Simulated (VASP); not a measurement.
# LiFeAs (I4mm) in VASP: reference runs

Reference runs on LiFeAs: the cell as given.

Everything below comes from runs of VASP 6.6.1. Logs are shortened: lines on timing, memory, paths and dates and some standing lists are left out, and cuts for length are marked.

## Step 1: The crystal as given

It takes space group I4mm (No. 107, tetragonal). Conventional cell: a = 3.020 Å, b = 3.020 Å, c = 8.007 Å, α = 90.00°, β = 90.00°, γ = 90.00°. Around As (site symmetry 4mm) lie 4 Fe at 2.43 Å and 5 Li at 2.56 to 2.59 Å. Fe (site symmetry 4mm) has 4 As at 2.43 Å and 5 Li at 2.57 to 2.58 Å as nearest neighbours. Li (site symmetry 4mm) is surrounded by 5 As at 2.56 to 2.59 Å and 5 Fe at 2.57 to 2.58 Å.

Measurements of this composition are mostly on another form, of space group No. 129.

## Step 2: Single point, PBE, collinear spin, ferromagnetic start

INCAR

```
PREC     = Accurate       # precision mode
ENCUT    = 520            # plane-wave cutoff, eV
EDIFF    = 1E-7           # SCF threshold, eV
ISMEAR   = -1             # smearing method
SIGMA    = 0.05           # smearing width, eV
LREAL    = F              # projectors in reciprocal space
LASPH    = T              # aspherical terms in the spheres
NELM     = 100            # most SCF steps
ALGO     = Normal         # electronic algorithm
ISIF     = 2              # what is computed and relaxed
LWAVE    = F              # write WAVECAR
LCHARG   = F              # write CHGCAR
ISPIN    = 2              # spin polarisation
MAGMOM   = 0 3 0          # initial moments
LORBIT   = 11             # projections on sites
LMAXMIX  = 4              # l up to which the mixer works
GGA      = PE             # functional
NBANDS   = 19             # bands
```

KPOINTS

```
regular mesh
0
Gamma
  12 12 12
```

POSCAR

```
LiFeAs
1.0
   -1.5099190000      1.5099190000      4.0036840000
    1.5099190000     -1.5099190000      4.0036840000
    1.5099190000      1.5099190000     -4.0036840000
As Fe Li
1 1 1
Direct
    0.8586210000      0.8586210000      0.0000000000
    0.2124920000      0.2124920000      0.0000000000
    0.5345860000      0.5345860000      0.0000000000
```

Potentials or basis: VASP PAW PBE potentials, release 64 (As, Fe, Li_sv).

On the command line:

```console
$ cat potpaw_PBE.64/As/POTCAR potpaw_PBE.64/Fe/POTCAR potpaw_PBE.64/Li_sv/POTCAR > POTCAR
$ mpirun -np 1 vasp_std > vasp.out
```

OUTCAR:

```text
PREC = Accurate
   ENCUT = 520
   EDIFF = 1E-7
   ISMEAR = -1
   LREAL = F
   LASPH = T
   NELM = 100
   ISIF = 2
   ISPIN = 2
   LORBIT = 11
   GGA = PE

 ion  position               nearest neighbor table
   1  0.859  0.859  0.000-   2 2.43   2 2.43   2 2.43   2 2.43   3 2.56   3 2.56   3 2.56   3 2.56
                             3 2.59   2 2.83
   2  0.212  0.212  0.000-   1 2.43   1 2.43   1 2.43   1 2.43   3 2.57   3 2.57   3 2.57   3 2.57
                             3 2.58   1 2.83
   3  0.535  0.535  0.000-   1 2.56   1 2.56   1 2.56   1 2.56   2 2.57   2 2.57   2 2.57   2 2.57
                             2 2.58   1 2.59

  LATTYP: Found a body centered tetragonal cell.
 ALAT       =     3.0198380000
 C/A-ratio  =     2.6515885951

  Lattice vectors:

 A1 = (  -1.5099190000,   1.5099190000,   4.0036840000)
 A2 = (   1.5099190000,  -1.5099190000,   4.0036840000)
 A3 = (   1.5099190000,   1.5099190000,  -4.0036840000)

Analysis of symmetry for initial positions (statically):
=====================================================================
 Subroutine PRICEL returns:
 Original cell was already a primitive cell.

 Routine SETGRP: Setting up the symmetry group for a
 body centered tetragonal supercell.

 Subroutine GETGRP returns: Found  8 space group operations
 (whereof  8 operations were pure point group operations)
 out of a pool of 16 trial point group operations.

The static configuration has the point symmetry C_4v.

Analysis of symmetry for dynamics (positions and initial velocities):
=====================================================================
 Subroutine PRICEL returns:
 Original cell was already a primitive cell.

 Routine SETGRP: Setting up the symmetry group for a
 body centered tetragonal supercell.

 Subroutine GETGRP returns: Found  8 space group operations
 (whereof  8 operations were pure point group operations)
 out of a pool of 16 trial point group operations.

The dynamic configuration has the point symmetry C_4v.

Analysis of structural, dynamic, and magnetic symmetry:
=====================================================================
 Subroutine PRICEL returns:
 Original cell was already a primitive cell.

 Routine SETGRP: Setting up the symmetry group for a
 body centered tetragonal supercell.

 Subroutine GETGRP returns: Found  8 space group operations
 (whereof  8 operations were pure point group operations)
 out of a pool of 16 trial point group operations.

The overall configuration has the point symmetry C_4v.

 Subroutine INISYM returns: Found  8 space group operations
 (whereof  8 operations are pure point group operations),
 and found     1 'primitive' translations

----------------------------------------------------------------------------------------

                                     Primitive cell

  volume of cell :      36.5113

  direct lattice vectors                    reciprocal lattice vectors
    -1.509919000  1.509919000  4.003684000     0.000000000  0.331143591  0.124884981
     1.509919000 -1.509919000  4.003684000     0.331143591  0.000000000  0.124884981
     1.509919000  1.509919000 -4.003684000     0.331143591  0.331143591  0.000000000

  length of vectors
     4.537531966  4.537531966  4.537531966     0.353910068  0.353910068  0.468307758

  position of ions in fractional coordinates (direct lattice)
     0.858621000  0.858621000  0.000000000
     0.212492000  0.212492000  0.000000000
     0.534586000  0.534586000  0.000000000

  ion indices of the primitive-cell ions
   primitive index   ion index
                 1           1
                 2           2
                 3           3

----------------------------------------------------------------------------------------

 KPOINTS: regular mesh

Automatic generation of k-mesh.
 Grid dimensions read from file:
 generate k-points for:   12   12   12

 Generating k-lattice:

  Cartesian coordinates                     Fractional coordinates (reciprocal lattice)
     0.000000000  0.027595299  0.010407082     0.083333333 -0.000000000  0.000000000
     0.027595299  0.000000000  0.010407082    -0.000000000  0.083333333  0.000000000
     0.027595299  0.027595299  0.000000000     0.000000000  0.000000000  0.083333333

  Length of vectors
     0.029492506  0.029492506  0.039025646

  Shift w.r.t. Gamma in fractional coordinates (k-lattice)
     0.000000000  0.000000000  0.000000000

 Subroutine IBZKPT returns following result:
 ===========================================

 Found    163 irreducible k-points:

 Following reciprocal coordinates:
            Coordinates               Weight
  0.000000  0.000000  0.000000      1.000000
  0.083333  0.000000 -0.000000      8.000000
  0.166667 -0.000000  0.000000      8.000000
  0.250000  0.000000  0.000000      8.000000
  0.333333  0.000000  0.000000      8.000000
  0.416667  0.000000  0.000000      8.000000
[... 16 lines left out ...]
  0.500000  0.166667  0.000000     16.000000
 -0.416667  0.166667  0.000000     16.000000
 [... further k-points ...]
   k-points           NKPTS =    163   k-points in BZ     NKDIM =    163   number of bands    NBANDS=     19
   number of dos      NEDOS =    301   number of ions     NIONS =      3
   total plane-waves  NPLWV =  46656
   dimension x,y,z NGX =    36 NGY =   36 NGZ =   36
   dimension x,y,z NGXF=    72 NGYF=   72 NGZF=   72
   ions per type =               1   1   1
   NGX,Y,Z   is equivalent  to a cutoff of  13.19, 13.19, 13.19 a.u.
   NGXF,Y,Z  is equivalent  to a cutoff of  26.38, 26.38, 26.38 a.u.
 SYSTEM =  unknown system
   PREC   = accura    normal or accurate (medium, high low for compatibility)
   ISTART =      0    job   : 0-new  1-cont  2-samecut
   ICHARG =      2    charge: 1-file 2-atom 10-const
   ISPIN  =      2    spin polarized calculation?
   LNONCOLLINEAR =      F non collinear calculations
   LSORBIT =      F    spin-orbit coupling
   LASPH  =      T    aspherical Exc in radial PAW
   ENCUT  =  520.0 eV  38.22 Ry    6.18 a.u.   8.44  8.44  8.44*2*pi/ulx,y,z
   NELM   =    100;   NELMIN=  2; NELMDL= -5     # of ELM steps
   EDIFF  = 0.1E-06   stopping-criterion for ELM
   LREAL  =      F    real-space projection
   EDIFFG = 0.1E-05   stopping-criterion for IOM
   NSW    =      0    number of steps for IOM
   IBRION =     -1    ionic relax: 0-MD 1-quasi-New 2-CG
   NFREE  =      0    steps in history (QN), initial steepest desc. (CG)
   ISIF   =      2    stress and relaxation
   ISYM   =      2    0-nonsym 1-usesym 2-fastsym
   POTIM  = 0.5000    time-step for ionic-motion
   TEBEG  =    0.0;   TEEND  =   0.0 temperature during run
   PSTRESS=    0.0 pullay stress
   NELECT =      16.0000    total number of electrons
   NUPDOWN=      -1.0000    fix difference up-down
   EMIN   =  10.00;   EMAX   =-10.00  energy-range for DOS
   EFERMI =   0.00;   METHOD = LEGACY
   ISMEAR =    -1;   SIGMA  =   0.05  broadening in eV -4-tet -1-fermi 0-gaus
   EFERMI_NEDOS =   21; number of points for ismear=-14 and -15
   IALGO  =     38    algorithm
   IMIX   =      4    mixing-type and parameters
     AMIX     =   0.40;   BMIX     =  1.00
     AMIX_MAG =   1.60;   BMIX_MAG =  1.00
  volume/ion in A,a.u.               =      12.17        82.13
  Fermi-wavevector in a.u.,A,eV,Ry     =   1.243481  2.349838 21.037938  1.546245
  Thomas-Fermi vector in A             =   2.377790
   LORBIT       =     11    0 simple, 1 ext, 2 COOP (PROOUT), +10 PAW based schemes
   GGA     = PE    functional components
   LHFCALC =     F    Hartree Fock is set to
   AEXX    =    0.0000 exact exchange contribution
   IVDW    =     0    specifies the selected vdW correction
   LEPSILON=     F    determine dielectric tensor
   LRPA    =     F    only Hartree local field effects (RPA)
 spin polarized calculation
  energy-cutoff  :      520.00
  volume of cell :       36.51
 maximum number of plane-waves:      1003
 NGX is ok and might be reduce to    36
   NGX = 17   NGY = 17   NGZ = 17

 number of electron      15.9999997 magnetization       0.0000063

 number of electron      15.9999997 magnetization      -0.0002482

 Free energy of the ion-electron system (eV)
  ---------------------------------------------------
  ext. energy  EPLUGINS =         0.00000000
  ---------------------------------------------------
  free energy    TOTEN  =       -15.29036098 eV

  energy without entropy =      -15.28660143  energy(sigma->0) =      -15.28848120

 E-fermi :   6.2234     XC(G=0): -11.4284

 val. band max:        6.1455063966   @ k =  -0.1667   0.0833   0.0000
 cond. band min:       6.3116563730   @ k =  -0.3333   0.3333   0.3333
 fundamental gap:      0.1661499764
 Fermi energy:         6.2234382963

 spin component 1

 k-point     1 :       0.0000    0.0000    0.0000
  band No.  band energies     occupation
      1     -39.0815      1.00000
      2      -7.3452      1.00000
      3       1.5534      1.00000
      4       4.1230      1.00000
      5       4.8405      1.00000
      6       4.8405      1.00000
[... 11 lines left out ...]
     18      25.8752      0.00000
     19      25.8795      0.00000
[... 489 lines left out ...]
      3       0.3565      1.00000
      4       2.7344      1.00000
      5       4.1621      1.00000
      6       4.7517      1.00000
[... 11 lines left out ...]
     18      22.4760      0.00000
     19      24.4224      0.00000

 [... further k-points ...]

 spin component 2

 k-point     1 :       0.0000    0.0000    0.0000
  band No.  band energies     occupation
      1     -39.0815      1.00000
      2      -7.3451      1.00000
      3       1.5533      1.00000
      4       4.1226      1.00000
      5       4.8404      1.00000
      6       4.8404      1.00000
[... 11 lines left out ...]
     18      25.8752      0.00000
     19      25.8877      0.00000
[... 489 lines left out ...]
      3       0.3565      1.00000
      4       2.7344      1.00000
      5       4.1620      1.00000
      6       4.7514      1.00000
[... 11 lines left out ...]
     18      22.4760      0.00000
     19      24.4224      0.00000

 [... further k-points ...]

------------------------ aborting loop because EDIFF is reached ----------------------------------------

  FORCE on cell =-STRESS in cart. coord.  units (eV):
  Direction    XX          YY          ZZ          XY          YZ          ZX
  --------------------------------------------------------------------------------------
  -------------------------------------------------------------------------------------
  Total       -0.0629479     -0.0629479     -0.1301116      0.0000000      0.0000000      0.0000000
  in kB       -2.7622627     -2.7622627     -5.7095204      0.0000000      0.0000000      0.0000000
  external PRESSURE =      -3.7446819 kB  Pullay stress =       0.0000000 kB

 VOLUME and BASIS-vectors are now :
 -----------------------------------------------------------------------------
  energy-cutoff  :      520.00
  volume of cell :       36.51
      direct lattice vectors                 reciprocal lattice vectors
    -1.509919000  1.509919000  4.003684000     0.000000000  0.331143591  0.124884981
     1.509919000 -1.509919000  4.003684000     0.331143591  0.000000000  0.124884981
     1.509919000  1.509919000 -4.003684000     0.331143591  0.331143591  0.000000000

 POSITION                                       TOTAL-FORCE (eV/Angst)
 -----------------------------------------------------------------------------------
      0.00000      0.00000      6.87529         0.000000      0.000000     -0.124583
      0.00000      0.00000      1.70150        -0.000000     -0.000000      0.098018
      0.00000      0.00000      4.28063        -0.000000     -0.000000      0.026564
 -----------------------------------------------------------------------------------
    total drift:                                0.000001      0.000001      0.000038

  FREE ENERGIE OF THE ION-ELECTRON SYSTEM (eV)
  ---------------------------------------------------
  free  energy   TOTEN  =       -15.2903609813 eV

  energy  without entropy=      -15.2866014265  energy(sigma->0) =      -15.28848120

 total charge

# of ion       s       p       d       tot
------------------------------------------
    1        1.220   1.495   0.092   2.807
    2        0.377   0.435   6.458   7.270
    3        2.041   0.099   0.000   2.139
--------------------------------------------------
tot          3.638   2.028   6.550  12.216

 magnetization (x)

# of ion       s       p       d       tot
------------------------------------------
    1        0.000   0.000   0.000   0.000
    2        0.000   0.000  -0.000  -0.000
    3        0.000   0.000   0.000   0.000
--------------------------------------------------
tot          0.000   0.000  -0.000  -0.000
```

Run time: 4 min. Hardware: 1 thread of Intel Xeon 6975P-C (Granite Rapids), shared host; peak memory 0.36 GiB.

Results:

```
Free energy                                           : -15.2904 eV
Largest force                                         : 0.125 eV/Å
Band gap on the k mesh                                : none (metal or under the smearing width)
Net moment                                            : 0.00 μB per cell
Valence electrons inside the program's atomic spheres : As 2.81; Fe 7.27; Li 2.14
```

Forces in eV/Å, atoms in the order of the input:
```
As   0.000  0.000 -0.125
Fe   0.000  0.000  0.098
Li   0.000  0.000  0.027
```

Caveat: the cutoff is under 1.25 times the usual one of these potentials, so pressure, stress and relaxed cells hold a basis-set (Pulay) error; the starting moments collapsed, and a magnetic state may lie lower.
